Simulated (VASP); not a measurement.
# A vacancy on the C site in a supercell of ZrC, part 4 of 4

How easily does a vacancy on the C site form in ZrC? The host is relaxed first, then a supercell is run with and without the defect. The start is a cell from a database of measured crystal structures.

VASP 6.6.1, plane waves and PAW; the level of theory is named at each step.

So far. Step 6 (Reference Zr): The run ended after 6 ionic steps, 0.058 eV below its first step, once forces and stress met EDIFFG = -0.02. Step 6 (Reference Zr): Energy at zero smearing: -18.58783 eV.

The database entry behind the starting cell differs from later determinations by our own check (an axis about 0.7 % long against later determinations), so it need not match the best structure at ambient conditions.

## Step 7: The defect cell

This step: LDA; plane waves and PAW (Zr_sv, C) (VASP 6.6.1).

System of this step: Zr12C11. The cell holds 23 atoms: 12 Zr and 11 C. Cell: a = 6.571 Å, b = 6.571 Å, c = 9.856 Å, α = 60.0°, β = 60.0°, γ = 60.0°. It derives from ZrC. Nearest the centre at fractional (0.000, 0.000, 0.000): Zr3 at 2.32 Å, Zr10 at 2.32 Å, Zr9 at 2.32 Å, Zr6 at 2.32 Å, Zr7 at 2.32 Å, Zr4 at 2.32 Å, C13 at 3.29 Å, C14 at 3.29 Å.

The host is treated as a metal, since its gap is under 0.3 eV or closed. The run keeps 4 symmetry operations, which cuts the number of k-points but bars distortions that break them. The atoms relax at the host's fixed cell.

Input file INCAR:

```
SYSTEM = Zr12C11
PREC = Normal
ENCUT = 400
EDIFF = 1E-05
NELM = 120
ISMEAR = 1
SIGMA = 0.2
LREAL = Auto
ALGO = Fast
GGA = CA
NBANDS = 117
LASPH = .TRUE.
LORBIT = 11
LWAVE = .FALSE.
LCHARG = .TRUE.
KPAR = 4
IBRION = 2
NSW = 50
ISIF = 2
EDIFFG = -0.03
POTIM = 0.4
MAXMIX = 40
ISYM = 2
```

Input file POSCAR:

```
Zr12C11
1.0
    0.0000000000      4.6463737464      4.6463737464
    4.6463737464      0.0000000000      4.6463737464
    6.9695606196      6.9695606196      0.0000000000
Zr C
12 11
Direct
    0.2500000000      0.2500000000      0.1666666700
    0.2500000000      0.2500000000      0.5000000000
    0.2500000000      0.2500000000      0.8333333300
    0.2500000000      0.7500000000      0.1666666700
    0.2500000000      0.7500000000      0.5000000000
    0.2500000000      0.7500000000      0.8333333300
    0.7500000000      0.2500000000      0.1666666700
    0.7500000000      0.2500000000      0.5000000000
    0.7500000000      0.2500000000      0.8333333300
    0.7500000000      0.7500000000      0.1666666700
    0.7500000000      0.7500000000      0.5000000000
    0.7500000000      0.7500000000      0.8333333300
    0.0000000000      0.0000000000      0.3333333300
    0.0000000000      0.0000000000      0.6666666700
    0.0000000000      0.5000000000      0.0000000000
    0.0000000000      0.5000000000      0.3333333300
    0.0000000000      0.5000000000      0.6666666700
    0.5000000000      0.0000000000      0.0000000000
    0.5000000000      0.0000000000      0.3333333300
    0.5000000000      0.0000000000      0.6666666700
    0.5000000000      0.5000000000      0.0000000000
    0.5000000000      0.5000000000      0.3333333300
    0.5000000000      0.5000000000      0.6666666700
```

Input file KPOINTS:

```
Automatic mesh
0
Gamma
4 4 3
0 0 0
```

Potentials, in the order of the species: Zr_sv and C (LDA family, release 64).

On the command line:

```bash
$ mpirun -np 4 vasp_std
```

Log:

```text
[banner, memory and clock lines left out]
running    4 mpi-ranks, on    1 nodes
 distrk:  each k-point on    1 cores,    4 groups
 distr:  one band on    1 cores,    1 groups

 POSCAR found type information on POSCAR ZrC
 POSCAR found :  2 types and      23 ions
 LDA part: xc-table for (Slater(with rela. corr.)+CA(PZ))
 , standard interpolation
 [... a notice as in an earlier step ...]

 POSCAR, INCAR and KPOINTS ok, starting setup
 FFT: planning ... GRIDC
 FFT: planning ... GRID_SOFT
 FFT: planning ... GRID
 WAVECAR not read
 entering main loop
       N       E                     dE             d eps       ncg     rms          rms(c)
DAV:   1     0.159557077286E+04    0.15956E+04   -0.85830E+04  4018   0.134E+03
DAV:   2    -0.107146679459E+03   -0.17027E+04   -0.16355E+04  4543   0.432E+02
DAV:   3    -0.272203629502E+03   -0.16506E+03   -0.16278E+03  6068   0.107E+02
DAV:   4    -0.284116386785E+03   -0.11913E+02   -0.11884E+02  5820   0.255E+01
DAV:   5    -0.284911605048E+03   -0.79522E+00   -0.79513E+00  5620   0.563E+00    0.744E+01
RMM:   6    -0.243698249190E+03    0.41213E+02   -0.20833E+02  4408   0.267E+01    0.332E+01
RMM:   7    -0.243054084458E+03    0.64416E+00   -0.21465E+01  4814   0.108E+01    0.163E+01
RMM:   8    -0.243426611110E+03   -0.37253E+00   -0.80444E+00  5614   0.505E+00    0.246E+00
RMM:   9    -0.243476727070E+03   -0.50116E-01   -0.13544E+00  5346   0.223E+00    0.208E+00
RMM:  10    -0.243510984044E+03   -0.34257E-01   -0.45509E-01  6047   0.137E+00    0.890E-01
RMM:  11    -0.243526099191E+03   -0.15115E-01   -0.20736E-01  6364   0.903E-01    0.478E-01
RMM:  12    -0.243528209851E+03   -0.21107E-02   -0.67194E-02  6531   0.545E-01    0.139E-01
RMM:  13    -0.243531082740E+03   -0.28729E-02   -0.32356E-02  6902   0.306E-01    0.951E-02
RMM:  14    -0.243532004551E+03   -0.92181E-03   -0.93910E-03  6989   0.178E-01    0.691E-02
RMM:  15    -0.243532389613E+03   -0.38506E-03   -0.40952E-03  6978   0.122E-01    0.436E-02
RMM:  16    -0.243532550370E+03   -0.16076E-03   -0.16671E-03  6521   0.850E-02    0.405E-02
RMM:  17    -0.243532634871E+03   -0.84501E-04   -0.89102E-04  6387   0.557E-02    0.279E-02
RMM:  18    -0.243532672227E+03   -0.37357E-04   -0.38152E-04  5778   0.381E-02    0.221E-02
RMM:  19    -0.243532692871E+03   -0.20644E-04   -0.20917E-04  4820   0.274E-02    0.236E-02
WARNING in EDDRMM: call to ZHEGV failed, returncode =   8  4     26
RMM:  20    -0.243532698804E+03   -0.59325E-05   -0.98393E-05  4773   0.236E-02
   1 F= -.24353270E+03 E0= -.24353476E+03  d E =-.243533E+03
 curvature:   0.00 expect dE= 0.000E+00 dE for cont linesearch  0.000E+00
 trial: gam= 0.00000 g(F)=  0.829E+00 g(S)=  0.000E+00 ort = 0.000E+00 (trialstep = 0.100E+01)
 search vector abs. value=  0.829E+00
 bond charge predicted
       N       E                     dE             d eps       ncg     rms          rms(c)
DAV:   1    -0.243556507119E+03   -0.23814E-01   -0.14185E+02  4164   0.439E+01    0.299E+00
RMM:   2    -0.244349333403E+03   -0.79283E+00   -0.52527E+00  4530   0.937E+00    0.120E+01
RMM:   3    -0.244001989553E+03    0.34734E+00   -0.95869E-01  4846   0.390E+00    0.322E+00
RMM:   4    -0.244107164585E+03   -0.10518E+00   -0.27948E-01  6061   0.137E+00    0.574E+00
RMM:   5    -0.244356398473E+03   -0.24923E+00   -0.30260E-01  5756   0.202E+00    0.101E+01
RMM:   6    -0.244605934438E+03   -0.24954E+00   -0.22731E-01  5939   0.149E+00    0.128E+01
RMM:   7    -0.244612468444E+03   -0.65340E-02   -0.52010E-02  6838   0.585E-01    0.129E+01
WARNING in EDDRMM: call to ZHEGV failed, returncode =   6  3     41
RMM:   8    -0.244631090567E+03   -0.18622E-01   -0.18611E-02  6961   0.303E-01    0.132E+01
RMM:   9    -0.244509284287E+03    0.12181E+00   -0.19604E-02  5484   0.612E-01    0.119E+01
RMM:  10    -0.244091179878E+03    0.41810E+00   -0.47898E-01  6827   0.277E+00    0.592E+00
RMM:  11    -0.244003670722E+03    0.87509E-01   -0.14661E-01  6694   0.116E+00    0.342E+00
RMM:  12    -0.243996709664E+03    0.69611E-02   -0.26522E-02  5806   0.303E-01    0.306E+00
RMM:  13    -0.243980406489E+03    0.16303E-01   -0.17655E-02  5941   0.419E-01    0.240E+00
RMM:  14    -0.243965040723E+03    0.15366E-01   -0.25204E-02  6472   0.488E-01    0.163E+00
RMM:  15    -0.243961591607E+03    0.34491E-02   -0.98208E-03  6163   0.231E-01    0.136E+00
RMM:  16    -0.243960958508E+03    0.63310E-03   -0.18405E-03  6674   0.982E-02    0.128E+00
RMM:  17    -0.243961286663E+03   -0.32815E-03   -0.53883E-04  6399   0.558E-02    0.134E+00
RMM:  18    -0.243961045670E+03    0.24099E-03   -0.33870E-04  6154   0.366E-02    0.132E+00
RMM:  19    -0.243960468867E+03    0.57680E-03   -0.21000E-04  6102   0.347E-02    0.128E+00
WARNING in EDDRMM: call to ZHEGV failed, returncode =   6  3     56
RMM:  20    -0.243959754812E+03    0.71405E-03   -0.17683E-04  6049   0.381E-02    0.122E+00
RMM:  21    -0.243959508834E+03    0.24598E-03   -0.84517E-05  4541   0.220E-02    0.120E+00
RMM:  22    -0.243958607063E+03    0.90177E-03   -0.23771E-04  5904   0.395E-02    0.109E+00
WARNING in EDDRMM: call to ZHEGV failed, returncode =   6  3     57
RMM:  23    -0.243958130425E+03    0.47664E-03   -0.16148E-04  5348   0.343E-02    0.102E+00
RMM:  24    -0.243956018666E+03    0.21118E-02   -0.12029E-03  6831   0.116E-01    0.722E-01
RMM:  25    -0.243954639619E+03    0.13790E-02   -0.18600E-03  6824   0.133E-01    0.404E-01
RMM:  26    -0.243954324821E+03    0.31480E-03   -0.88766E-04  6399   0.751E-02    0.216E-01
RMM:  27    -0.243954307669E+03    0.17151E-04   -0.16353E-04  4305   0.226E-02    0.182E-01
RMM:  28    -0.243954229035E+03    0.78635E-04   -0.16091E-04  5120   0.326E-02    0.113E-01
RMM:  29    -0.243954207712E+03    0.21322E-04   -0.79765E-05  4169   0.248E-02    0.693E-02
RMM:  30    -0.243954202136E+03    0.55760E-05   -0.37409E-05  3446   0.140E-02
   2 F= -.24395420E+03 E0= -.24395818E+03  d E =-.421503E+00
[...]
3 F= -.24395420E+03 E0= -.24395818E+03  d E =-.421503E+00
[...]
WARNING in EDDRMM: call to ZHEGV failed, returncode =   8  4     47
WARNING in EDDRMM: call to ZHEGV failed, returncode =   6  3     71
[...]
4 F= -.24397066E+03 E0= -.24397462E+03  d E =-.164594E-01
[...]
5 F= -.24397066E+03 E0= -.24397462E+03  d E =-.164610E-01
 curvature:  -0.52 expect dE=-0.712E-03 dE for cont linesearch -0.234E-06
 trial: gam= 0.04571 g(F)=  0.137E-02 g(S)=  0.000E+00 ort =-0.124E-03 (trialstep = 0.999E+00)
 search vector abs. value=  0.143E-02
 bond charge predicted
       N       E                     dE             d eps       ncg     rms          rms(c)
DAV:   1    -0.243970923007E+03   -0.26017E-03   -0.23953E-01  4272   0.186E+00    0.788E-02
RMM:   2    -0.243971753678E+03   -0.83067E-03   -0.57563E-03  4624   0.304E-01    0.234E-01
RMM:   3    -0.243971999799E+03   -0.24612E-03   -0.16912E-03  5721   0.117E-01    0.287E-01
RMM:   4    -0.243971408498E+03    0.59130E-03   -0.70984E-04  4975   0.962E-02    0.968E-02
RMM:   5    -0.243971384762E+03    0.23736E-04   -0.87177E-04  5359   0.863E-02    0.304E-02
RMM:   6    -0.243971378361E+03    0.64009E-05   -0.10597E-04  4907   0.363E-02    0.743E-03
RMM:   7    -0.243971382181E+03   -0.38203E-05   -0.49123E-05  3769   0.168E-02
   6 F= -.24397138E+03 E0= -.24397534E+03  d E =-.719274E-03
 trial-energy change:   -0.000719  1 .order   -0.000717   -0.001364   -0.000070
 step:   1.0537(harm=  1.0537)  dis= 0.00308  next Energy=  -243.971382 (dE=-0.719E-03)
 reached required accuracy - stopping structural energy minimisation
```

Wall time 7.3 min (4 MPI ranks of AMD EPYC 7R43, shared host); peak memory 1.4 GiB.

OUTCAR, selected parts (step 7):

```text
   k-points           NKPTS =     17   k-points in BZ     NKDIM =     17   number of bands    NBANDS=    117

   NELECT =     188.0000    total number of electrons

 E-fermi :   9.7369

 k-point     1 :       0.0000    0.0000    0.0000
  band No.  band energies     occupation
    ...
     88       8.5726      2.00000
     89       8.5868      2.00000
     90       8.9409      2.00000
     91       9.0395      2.00001
     92       9.4417      2.05741
     93       9.9845     -0.07087
     94      10.1266     -0.01882
     95      10.3816     -0.00005
     96      10.4293     -0.00001
     97      10.5466     -0.00000
    ...

  Total       -1.0039517     -1.0039517     -1.7516395     -0.2079146      1.0022566      1.0022565
  in kB       -5.3451478     -5.3451478     -9.3259189     -1.1069597      5.3361228      5.3361227
  external PRESSURE =      -6.6720715 kB  Pullay stress =       0.0000000 kB

 POSITION                                       TOTAL-FORCE (eV/Angst)
 -----------------------------------------------------------------------------------
      2.31433      2.31433      2.33205        -0.010197     -0.010197     -0.005947
      4.66063      4.66063      2.29822         0.004164      0.004164      0.006362
      6.96429      6.96429      2.39121        -0.000506     -0.000506     -0.000625
      4.64877      2.39058      4.64126         0.009545      0.003784     -0.008211
      6.98240      4.63353      4.64637        -0.003178      0.003178      0.000000
      9.22536      6.96716      4.65149        -0.003784     -0.009545      0.008211
      2.39058      4.64877      4.64126         0.003784      0.009545     -0.008211
      4.63353      6.98240      4.64637         0.003178     -0.003178      0.000000
      6.96716      9.22536      4.65149        -0.009545     -0.003784      0.008211
      4.65164      4.65164      6.90154         0.000506      0.000506      0.000625
      6.95530      6.95530      6.99453        -0.004164     -0.004164     -0.006362
      9.30160      9.30160      6.96070         0.010197      0.010197      0.005947
      6.96266      6.96266      9.28297        -0.002277     -0.002277      0.004343
      4.65327      4.65327      0.00978         0.002277      0.002277     -0.004343
      2.32319      0.00000      2.32319         0.000000      0.000000      0.000000
      4.65284      6.95262      6.97920        -0.003218     -0.004386     -0.000737
      6.96309      4.66331      2.31354         0.003218      0.004386      0.000737
      4.64637      2.32319      6.96956         0.000000      0.000000      0.000000
      6.95262      4.65284      6.97920        -0.004386     -0.003218     -0.000737
      4.66331      6.96309      2.31354         0.004386      0.003218      0.000737
      2.32319      2.32319      4.64637         0.000000      0.000000     -0.000000
      4.62570      4.62570      4.67156         0.009652      0.009652     -0.012055
      6.99024      6.99024      4.62119        -0.009652     -0.009652      0.012055
 -----------------------------------------------------------------------------------
    total drift:                                0.000000      0.000000     -0.000000

  FREE ENERGIE OF THE ION-ELECTRON SYSTEM (eV)
  ---------------------------------------------------
  free  energy   TOTEN  =      -243.9713821815 eV

  energy  without entropy=     -243.9832455165  energy(sigma->0) =     -243.97533663

[... 7 parts as in an earlier step ...]

[... 10 further parts left out ...]
```

The run keeps the 4 symmetry operations of its start, so it cannot find a distortion of lower symmetry.

Relaxation path:

| step | energy less that of the first step (eV) | largest force (eV/Å) |
| --- | --- | --- |
| 1 | 0.0000 | 1.7675 |
| 2 | -0.4215 | 0.4283 |
| 3 | -0.4215 | 0.4284 |
| 4 | -0.4380 | 0.0872 |
| 5 | -0.4380 | 0.0868 |
| 6 | -0.4387 | 0.0182 |

The atoms that moved most (Å):

| atom | dx | dy | dz | length |
| --- | --- | --- | --- | --- |
| Zr10 | 0.005 | 0.005 | -0.068 | 0.068 |
| Zr3 | -0.005 | -0.005 | 0.068 | 0.068 |
| Zr7 | 0.067 | 0.002 | -0.005 | 0.068 |
| Zr4 | 0.002 | 0.067 | -0.005 | 0.068 |
| Zr9 | -0.002 | -0.067 | 0.005 | 0.068 |
| Zr6 | -0.067 | -0.002 | 0.005 | 0.068 |
| C22 | -0.021 | -0.021 | 0.025 | 0.039 |
| C23 | 0.021 | 0.021 | -0.025 | 0.039 |

Final coordinates:

```xyz
23
Lattice="0.0000 4.6464 4.6464 4.6464 0.0000 4.6464 6.9696 6.9696 0.0000" Properties=species:S:1:pos:R:3 pbc="T T T"
Zr    2.3143    2.3143    2.3320
Zr    4.6606    4.6606    2.2982
Zr    6.9643    6.9643    2.3912
Zr    4.6488    2.3906    4.6413
Zr    6.9824    4.6335    4.6464
Zr    9.2254    6.9672    4.6515
Zr    2.3906    4.6488    4.6413
Zr    4.6335    6.9824    4.6464
Zr    6.9672    9.2254    4.6515
Zr    4.6516    4.6516    6.9015
Zr    6.9553    6.9553    6.9945
Zr    9.3016    9.3016    6.9607
C     2.3163    2.3163   -0.0098
C     4.6533    4.6533    0.0098
C     2.3232    0.0000    2.3232
C     4.6528    2.3063    2.3328
C     6.9631    4.6633    2.3135
C     0.0000    2.3232    2.3232
C     2.3063    4.6528    2.3328
C     4.6633    6.9631    2.3135
C     2.3232    2.3232    4.6464
C     4.6257    4.6257    4.6716
C     6.9902    6.9902    4.6212
```

Numbers from this step:

```
electronic cycles       : 72
electrons               : 188
free energy (TOTEN)     : -243.9714 eV
energy at zero smearing : -243.9753 eV
Fermi energy            : 9.737 eV
```

Valence density in the ac plane at fractional y = 0.000, through the centre, with atoms of C within 0.45 Å of it. It is the smooth field of the valence electrons, not physical close to the nuclei.

Ten even steps from '0' (0.1 e/Å³) to '9' (1.6 e/Å³), each cell a mean:
```
000000137995100000
000000013564100000
000000000122100000
000000000000000000
000000111000000111
210001233210001233
731001378731001368
983100279973000269
995100138994100137
564200013563100013
122100000121100000
000000000000000000
000000111000000111
210000233210001233
731001268731001368
973100269983100269
994100137995100138
564100013564200013
122100000122100000
000000000000000000
000000111000000000
000001233210000000
000001368731000000
000000269973000000
```
Columns run along a (6.6 Å), rows up along c (9.9 Å). Atoms in or near the plane, at fractional coordinates: C at (0.00, 0.33), C at (0.00, 0.67), C at (0.50, 0.00), C at (0.50, 0.33), C at (0.50, 0.67).

The run ended after 6 ionic steps, 0.439 eV below its first step, once the forces on the free atoms met EDIFFG = -0.03.

The 6 first neighbours (Zr) lie 2.32 Å from the site in the perfect crystal and 2.39 Å on average after the relaxation (+2.9 %).

## Step 8: Formation energies

This step: point defect, LDA; plane waves and PAW (VASP 6.6.1).

No new run; the numbers come from the runs before.

This step gave:

| Quantity | Value |
| --- | --- |
| formation energy of the neutral defect | 1.289 eV |
| host formation enthalpy | -0.9274 eV/atom |

Formation energy:

```csv
formation energy (eV),largest move (Å)
1.289,0.06843
```

E_f is E(defect cell) less E(perfect cell), corrected for the atoms exchanged with their references.

References, in eV an atom: C -10.135 (crystal Fd-3m) and Zr -9.294 (crystal P6_3/mmc). They were run at the supercell's cutoff and functional, without U, and count each element from its own phase.

## Step 9: Results

| Item | Value |
| --- | --- |
| formation energy at charge 0 | 1.289 eV |
| host formation enthalpy | -0.927 eV/atom |

**Reading.** A vacancy on the C site costs 1.29 eV, with every exchanged atom at the energy of its element. The 6 first neighbours (Zr) lie 2.32 Å from the site in the perfect crystal and 2.39 Å on average after the relaxation (+2.9 %). With metallic smearing the value can move by tenths of an eV with the k mesh. The supercell of 24 atoms is small, so interactions between images remain.

[Lines on the potential files, build, host, timing and source positions are cut from VASP's logs without a mark.]

[Logs are printed without paths, hosts, clocks, repeated set-up lines and the standing remarks that a program may print on its own settings, such as how far it seeks lower states.]

[Hosts, paths, dates, database ids (printed as entryN), source tags and the programs' standing remarks are cut or masked in the printed files.]

[Runs that stopped without an error message from VASP are left out.]

[In band tables of VASP the shares of atoms and orbitals are scaled to a sum of 1 inside the atoms' spheres.]
